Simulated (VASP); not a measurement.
# Settings for MnO: charges projected on sites

MnO, Fm-3m (no. 225), 2 atoms in the cell. LDA, site projections; PAW potentials Mn_pv, O (LDA set). VASP 6.6.1.

Wanted: projected electrons within 0.01 e; projected moments within 0.01 μB.

POSCAR:
```
MnO
1.0
    0.0000000000      2.2239077028      2.2239077028
    2.2239077028      0.0000000000      2.2239077028
    2.2239077028      2.2239077028      0.0000000000
Mn O
1 1
Direct
    0.0000000000      0.0000000000      0.0000000000
    0.5000000000      0.5000000000      0.5000000000
```

The series start from Cutoff ENCUT (eV): 500; k mesh: 8 × 8 × 8; PREC: Accurate. Each series keeps the choices made before it, and each single choice may use up half of a tolerance. Times cover all steps of a run.

## Cutoff ENCUT (eV)

| Cutoff ENCUT (eV) | Projected electrons, largest deviation (e) | Projected moments, largest deviation (μB) | Time (s) |
|---|---|---|---|
| 300 | 0.173 | 0.008 | 12 |
| 400 | 0.039 | 0.002 | 13 |
| 500 | 0.002 | 0.001 | 15 |
| 700 (reference) | 0.000 | 0.000 | 29 |

Chosen: 500, the loosest value from which every tighter one stays within half of the tolerance.

## k mesh

| k mesh | Projected electrons, largest deviation (e) | Projected moments, largest deviation (μB) | Time (s) |
|---|---|---|---|
| 4 × 4 × 4 | 0.008 | 0.099 | 7.2 |
| 6 × 6 × 6 | 0.006 | 0.110 | 9.6 |
| 8 × 8 × 8 | 0.002 | 0.055 | 15 |
| 11 × 11 × 11 (reference) | 0.000 | 0.000 | 21 |

Chosen: 11 × 11 × 11; the next looser run is off by more than half of the tolerance, so convergence isn't shown beyond this value.

## PREC

| PREC | Projected electrons, largest deviation (e) | Projected moments, largest deviation (μB) | Time (s) |
|---|---|---|---|
| Accurate | 0.000 | 0.000 | 21 |
| Normal | 0.000 | 0.000 | 18 |
| Single | 0.001 | 0.001 | 20 |

Chosen: Accurate; no other choice that stays within half of the tolerance saves 30 % of the time.

## All choices together

| Input | Projected electrons, largest deviation (e) | Projected moments, largest deviation (μB) | Time (s) |
|---|---|---|---|
| program defaults, k points 0.5 per Å apart (naive) | 0.029 | 0.123 | 4.2 |
| chosen settings | 0.002 | 0.001 | 21 |
| reference settings throughout | 0.000 | 0.000 | 46 |

The chosen settings stay within the tolerance of the reference run, but the reference itself isn't shown to be converged in: k mesh.

Values of the reference run: Projected electrons: 11.38, 4.925, 11.67, 3.519 e; Projected moments: 4.126, 0.186, 4.172, 0.155 μB.

## The input

INCAR.step1:
```
SYSTEM = MnO
PREC = Accurate
ENCUT = 500
EDIFF = 1E-6
ISMEAR = 0
SIGMA = 0.05
LASPH = .True.
LREAL = .False.
ALGO = Normal
NELM = 120
LWAVE = .True.
LCHARG = .False.
NBANDS = 20
KPAR = 2
GGA = CA
ISPIN = 2
MAGMOM = 4 0
LMAXMIX = 4
```

INCAR.step2, as INCAR.step1 but for:
```
- ALGO = Normal
- NELM = 120
- LWAVE = .True.
+ ALGO = None
+ NELM = 1
+ ISTART = 1
+ LWAVE = .False.
+ LORBIT = 11
```

INCAR.step3, as INCAR.step2 but for:
```
- LORBIT = 11
+ LORBIT = 1
+ RWIGS = 1.390 0.660
```

KPOINTS:
```
Automatic mesh
0
Gamma
  11 11 11
  0 0 0
```

Commands (each step's output is kept before the next begins):
```
cat potpaw_LDA.64/Mn_pv/POTCAR potpaw_LDA.64/O/POTCAR > POTCAR
cp INCAR.step1 INCAR
mpirun -np 2 vasp_std > vasp.out
cp INCAR.step2 INCAR
mpirun -np 2 vasp_std > vasp.out
cp INCAR.step3 INCAR
mpirun -np 2 vasp_std > vasp.out
```

Limits: projected charges hang on the spheres or projectors and don't add up to the electrons in the cell; the moments start parallel and no Hubbard U is used, which isn't the ground state of many such compounds.

The chosen input took VASP 6.6.1 21 s on 2 cores (Intel Xeon Platinum 8488C (Sapphire Rapids)), a shared host.
